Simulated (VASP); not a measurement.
# Fe2As: U from linear response

What U does Fe2As call for? The start is a cell from a database of measured crystal structures.

Program: VASP 6.6.1. Level of theory: PBEsol, spin-polarised from a ferromagnetic start; plane waves and PAW (Fe, Fe, As), in the first sound run; inputs show where later runs differ. Results are calculated unless marked as measured.

Report form: the programs' logs are mostly left out.

The database entry behind the starting cell is an old determination (1935), so it need not match the best structure at ambient conditions.

### Step 1. Set-up

Symmetry: P4/nmm, No. 129, tetragonal system. Conventional cell: a = 3.627 Å, b = 3.627 Å, c = 5.973 Å, α = 90.00°, β = 90.00°, γ = 90.00°. Fe has 5 As at 2.42 to 2.59 Å and 4 Fe at 2.68 Å nearest. Nearest to Fe lie 4 As at 2.41 Å and 8 Fe at 2.56 to 2.68 Å. Nearest to As lie 9 Fe at 2.41 to 2.59 Å. Farther neighbours are not listed.

### Step 2. Ground state

The shifted atom is typed as a species of its own, and density and orbitals are saved as the common start.

Contents of INCAR:

```
SYSTEM = Fe2As
PREC = Accurate
ENCUT = 350
EDIFF = 1E-06
NELM = 150
ISMEAR = 1
SIGMA = 0.1
LREAL = .FALSE.
ALGO = Normal
GGA = PS
NBANDS = 30
ISPIN = 2
MAGMOM = 3 3 3 3 0 0
LMAXMIX = 4
LORBIT = 11
LWAVE = .TRUE.
LCHARG = .TRUE.
KPAR = 2
AMIX = 0.2
BMIX = 1E-04
AMIX_MAG = 0.8
BMIX_MAG = 1E-04
```

Contents of POSCAR:

```
Fe2As
1.0
    3.6270000000      0.0000000000      0.0000000000
    0.0000000000      3.6270000000      0.0000000000
    0.0000000000      0.0000000000      5.9730000000
Fe Fe As
1 3 2
Direct
    0.5000000000      0.0000000000      0.6700000000
    0.0000000000      0.5000000000      0.3300000000
    0.5000000000      0.5000000000      0.0000000000
    0.0000000000      0.0000000000      0.0000000000
    0.5000000000      0.0000000000      0.2650000000
    0.0000000000      0.5000000000      0.7350000000
```

Contents of KPOINTS:

```
Automatic mesh
0
Gamma
4 4 3
0 0 0
```

The projector-augmented-wave data sets are Fe, Fe and As (PBE family, release 64).

On the command line:

```bash
$ mpirun -np 2 vasp_std
```

It took 31 s on 2 MPI ranks of AMD EPYC 7R43, shared host; peak memory 0.28 GiB; 60 s of CPU time.

The magnetic state follows from one typed start and may not be the lowest. The k-mesh is coarse for a metal. LASPH is off, so gradient terms of the non-spherical density inside the spheres are left out; for open d or f shells this can shift gaps and moments. The PAW data sets were made with PBE, which is usual practice but a small mismatch for other functionals.

This step gave:

```
electronic cycles                                 : 20
electrons                                         : 42
free energy (TOTEN)                               : -46.49 eV
energy at zero smearing                           : -46.49 eV
Fermi energy                                      : 6.870 eV
moment of the cell, from the last line of the log : 6.069 μB
metallic                                          : yes
```

Spin moment in the PAW sphere by atom:

| atom | spin moment in the PAW sphere (μB) |
| --- | --- |
| Fe1 | 2.18 |
| Fe2 | 2.18 |
| Fe3 | 0.96 |
| Fe4 | 0.96 |
| As5 | -0.07 |
| As6 | -0.07 |

Force by atom:

| atom | x (eV/Å) | y (eV/Å) | z (eV/Å) | size |
| --- | --- | --- | --- | --- |
| Fe1 | 0.000 | 0.000 | 0.178 | 0.178 |
| Fe2 | 0.000 | 0.000 | -0.178 | 0.178 |
| Fe3 | 0.000 | 0.000 | 0.000 | 0.000 |
| Fe4 | 0.000 | 0.000 | 0.000 | 0.000 |
| As5 | 0.000 | 0.000 | -0.199 | 0.199 |
| As6 | 0.000 | 0.000 | 0.199 | 0.199 |

### Step 3. Shifted potential, frozen density, alpha -0.2

This step: PBEsol, with a shift of one shell's potential, spin-polarised from a ferromagnetic start; plane waves and PAW (Fe, Fe, As) (VASP 6.6.1).

With the density held, the shell's charge shows the bare response.

Edit INCAR of step 2 so:

```diff
@@ -15,4 +15,4 @@
 LORBIT = 11
-LWAVE = .TRUE.
-LCHARG = .TRUE.
+LWAVE = .FALSE.
+LCHARG = .FALSE.
 KPAR = 2
@@ -22 +22,7 @@
 BMIX_MAG = 1E-04
+LDAU = .TRUE.
+LDAUTYPE = 3
+LDAUL = 2 -1 -1
+LDAUU = -0.2 0 0
+LDAUJ = -0.2 0 0
+ICHARG = 11
```

POSCAR is that of step 2.

KPOINTS is that of step 2.

The run starts from files that an earlier step left in the folder.

On the command line:

```bash
$ mpirun -np 2 vasp_std
```

Run time: 8.2 s. Hardware: 2 MPI ranks; peak memory 0.27 GiB.

Numbers from this step:

```yaml
electronic_cycles: 4
free_energy_toten: -45.25 eV
energy_at_zero_smearing: -45.25 eV
fermi_energy: 6.925 eV
```

Spin moment in the PAW sphere by atom:

| atom | spin moment in the PAW sphere (μB) |
| --- | --- |
| Fe1 | 2.37 |
| Fe2 | 2.13 |
| Fe3 | 0.89 |
| Fe4 | 0.89 |
| As5 | -0.07 |
| As6 | -0.07 |

Energy at zero smearing: -45.25398 eV.

### Step 4. Shifted potential, relaxed density, alpha -0.2

With self-consistency the other electrons screen the shift.

Edit INCAR of step 3 so:

```diff
@@ -27,2 +27 @@
 LDAUJ = -0.2 0 0
-ICHARG = 11
```

POSCAR is that of step 3.

KPOINTS is that of step 3.

On the command line:

```bash
$ mpirun -np 2 vasp_std
```

Run time: 17 s. Hardware: 2 MPI ranks; peak memory 0.28 GiB.

Numbers from this step:

```
electronic cycles                                 : 11
free energy (TOTEN)                               : -45.23 eV
energy at zero smearing                           : -45.23 eV
Fermi energy                                      : 6.899 eV
moment of the cell, from the last line of the log : 6.067 μB
```

Spin moment in the PAW sphere by atom:

| atom | spin moment in the PAW sphere (μB) |
| --- | --- |
| Fe1 | 2.24 |
| Fe2 | 2.18 |
| Fe3 | 0.93 |
| Fe4 | 0.93 |
| As5 | -0.07 |
| As6 | -0.07 |

Force by atom:

| atom | x (eV/Å) | y (eV/Å) | z (eV/Å) | size |
| --- | --- | --- | --- | --- |
| Fe1 | 0.000 | 0.000 | 0.196 | 0.196 |
| Fe2 | 0.000 | 0.000 | -0.187 | 0.187 |
| Fe3 | 0.000 | 0.000 | 0.009 | 0.009 |
| Fe4 | 0.000 | 0.000 | 0.009 | 0.009 |
| As5 | 0.000 | 0.000 | -0.273 | 0.273 |
| As6 | 0.000 | 0.000 | 0.246 | 0.246 |

Energy at zero smearing: -45.22784 eV.

The run ends at a pressure of -12.18 GPa, with forces up to 0.27 eV/Å.

### Step 5. Shifted potential, frozen density, alpha -0.1

Edit INCAR of step 4 so:

```diff
@@ -25,3 +25,4 @@
 LDAUL = 2 -1 -1
-LDAUU = -0.2 0 0
-LDAUJ = -0.2 0 0
+LDAUU = -0.1 0 0
+LDAUJ = -0.1 0 0
+ICHARG = 11
```

POSCAR is that of step 4.

KPOINTS is that of step 4.

The WAVECAR or CHGCAR of an earlier step is read.

On the command line:

```bash
$ mpirun -np 2 vasp_std
```

The job ended after 6 s (2 MPI ranks; peak memory 0.27 GiB; 11 s of CPU time).

This step gave:

```
electronic cycles                                 : 3
free energy (TOTEN)                               : -45.86 eV
energy at zero smearing                           : -45.87 eV
Fermi energy                                      : 6.898 eV
moment of the cell, from the last line of the log : 6.069 μB
```

Spin moment in the PAW sphere by atom:

| atom | spin moment in the PAW sphere (μB) |
| --- | --- |
| Fe1 | 2.28 |
| Fe2 | 2.15 |
| Fe3 | 0.93 |
| Fe4 | 0.93 |
| As5 | -0.07 |
| As6 | -0.07 |

Energy at zero smearing: -45.86605 eV.

### Step 6. Shifted potential, relaxed density, alpha -0.1

Edit INCAR of step 5 so:

```diff
@@ -27,2 +27 @@
 LDAUJ = -0.1 0 0
-ICHARG = 11
```

POSCAR is that of step 5.

KPOINTS is that of step 5.

On the command line:

```bash
$ mpirun -np 2 vasp_std
```

Wall time 16 s (2 MPI ranks); peak memory 0.27 GiB; 31 s of CPU time.

This step gave:

```yaml
electronic_cycles: 9
energy_at_zero_smearing: -45.86 eV
fermi_energy: 6.885 eV
moment_of_the_cell_from_the_last_line_of_the_log: 6.068 μB
```

Spin moment in the PAW sphere by atom:

| atom | spin moment in the PAW sphere (μB) |
| --- | --- |
| Fe1 | 2.21 |
| Fe2 | 2.18 |
| Fe3 | 0.95 |
| Fe4 | 0.95 |
| As5 | -0.07 |
| As6 | -0.07 |

Force by atom:

| atom | x (eV/Å) | y (eV/Å) | z (eV/Å) | size |
| --- | --- | --- | --- | --- |
| Fe1 | 0.000 | 0.000 | 0.187 | 0.187 |
| Fe2 | 0.000 | 0.000 | -0.182 | 0.182 |
| Fe3 | 0.000 | 0.000 | 0.005 | 0.005 |
| Fe4 | 0.000 | 0.000 | 0.005 | 0.005 |
| As5 | 0.000 | 0.000 | -0.236 | 0.236 |
| As6 | 0.000 | 0.000 | 0.222 | 0.222 |

Energy at zero smearing: -45.85966 eV.

The run ends at a pressure of -12.39 GPa, with forces up to 0.24 eV/Å.

### Step 7. Shifted potential, frozen density, alpha 0.1

Edit INCAR of step 6 so:

```diff
@@ -25,3 +25,4 @@
 LDAUL = 2 -1 -1
-LDAUU = -0.1 0 0
-LDAUJ = -0.1 0 0
+LDAUU = 0.1 0 0
+LDAUJ = 0.1 0 0
+ICHARG = 11
```

POSCAR is that of step 6.

KPOINTS is that of step 6.

The WAVECAR or CHGCAR of an earlier step is read.

On the command line:

```bash
$ mpirun -np 2 vasp_std
```

Elapsed: 6.2 s, on 2 MPI ranks; peak memory 0.28 GiB; 11 s of CPU time.

Spin moment in the PAW sphere by atom:

| atom | spin moment in the PAW sphere (μB) |
| --- | --- |
| Fe1 | 2.08 |
| Fe2 | 2.21 |
| Fe3 | 1.00 |
| Fe4 | 1.00 |
| As5 | -0.07 |
| As6 | -0.07 |

Energy at zero smearing: -47.13650 eV.

### Step 8. Shifted potential, relaxed density, alpha 0.1

Edit INCAR of step 7 so:

```diff
@@ -27,2 +27 @@
 LDAUJ = 0.1 0 0
-ICHARG = 11
```

POSCAR is that of step 7.

KPOINTS is that of step 7.

On the command line:

```bash
$ mpirun -np 2 vasp_std
```

Wall time 19 s (2 MPI ranks); peak memory 0.28 GiB; 37 s of CPU time.

Energy at zero smearing: -47.12939 eV.

The run ends at a pressure of -12.77 GPa, with forces up to 0.17 eV/Å.

### Step 9. Shifted potential, frozen density, alpha 0.2

Edit INCAR of step 8 so:

```diff
@@ -25,3 +25,4 @@
 LDAUL = 2 -1 -1
-LDAUU = 0.1 0 0
-LDAUJ = 0.1 0 0
+LDAUU = 0.2 0 0
+LDAUJ = 0.2 0 0
+ICHARG = 11
```

POSCAR is that of step 8.

KPOINTS is that of step 8.

The run starts from files that an earlier step left in the folder.

On the command line:

```bash
$ mpirun -np 2 vasp_std
```

It took 10 s on 2 MPI ranks; peak memory 0.28 GiB.

Spin moment in the PAW sphere by atom:

| atom | spin moment in the PAW sphere (μB) |
| --- | --- |
| Fe1 | 1.97 |
| Fe2 | 2.25 |
| Fe3 | 1.03 |
| Fe4 | 1.03 |
| As5 | -0.07 |
| As6 | -0.07 |

Energy at zero smearing: -47.79525 eV.

### Step 10. Shifted potential, relaxed density, alpha 0.2

Edit INCAR of step 9 so:

```diff
@@ -27,2 +27 @@
 LDAUJ = 0.2 0 0
-ICHARG = 11
```

POSCAR is that of step 9.

KPOINTS is that of step 9.

On the command line:

```bash
$ mpirun -np 2 vasp_std
```

Wall time 17 s (2 MPI ranks); peak memory 0.28 GiB; 33 s of CPU time.

Spin moment in the PAW sphere by atom:

| atom | spin moment in the PAW sphere (μB) |
| --- | --- |
| Fe1 | 2.12 |
| Fe2 | 2.18 |
| Fe3 | 0.99 |
| Fe4 | 0.99 |
| As5 | -0.07 |
| As6 | -0.07 |

Energy at zero smearing: -47.76732 eV.

The run ends at a pressure of -12.96 GPa, with forces up to 0.17 eV/Å.

### Step 11. Summary

This step: linear-response U, PBEsol; plane waves and PAW (VASP 6.6.1).

No new run; the numbers come from the runs before.

This step gave:

```yaml
bare_response: 1.558 e/eV
screened_response: 0.2020 e/eV
u_from_linear_response: 4.309 eV
```

Electrons in the shell of the shifted atom against potential shift:

| potential shift (eV) | frozen density (e) | relaxed density (e) |
| --- | --- | --- |
| -0.200 | 6.02 | 6.28 |
| -0.100 | 6.17 | 6.30 |
| 0.000 | 6.32 | 6.32 |
| 0.100 | 6.48 | 6.34 |
| 0.200 | 6.64 | 6.36 |

### Step 12. What came out

| Item | Value |
| --- | --- |
| U from linear response | 4.31 eV |
| bare response | 1.56 e/eV |
| screened response | 0.202 e/eV |

**Reading.** Linear response gives U = 4.3 eV for the d shell of Fe. U = 1/χ − 1/χ₀, with χ the screened and χ₀ the bare slope of the shell's charge; in this program a positive shift raises the charge. The charges are printed to three decimals, which adds noise to both slopes. The value belongs to this projector sphere, magnetic state and cell; a small cell changes it, since the images are shifted too. The bare response exceeds the screened one, as it must for a positive U.

[Lines on the potential files, build, host, timing and source positions are cut from VASP's logs without a mark.]

[Logs are printed without paths, hosts, clocks, repeated set-up lines and the standing remarks that a program may print on its own settings, such as how far it seeks lower states.]

[Hosts, paths, dates, database ids (printed as entryN), source tags and the programs' standing remarks are cut or masked in the printed files.]

[Runs that stopped without an error message from VASP are left out.]

[In band tables of VASP the shares of atoms and orbitals are scaled to a sum of 1 inside the atoms' spheres.]
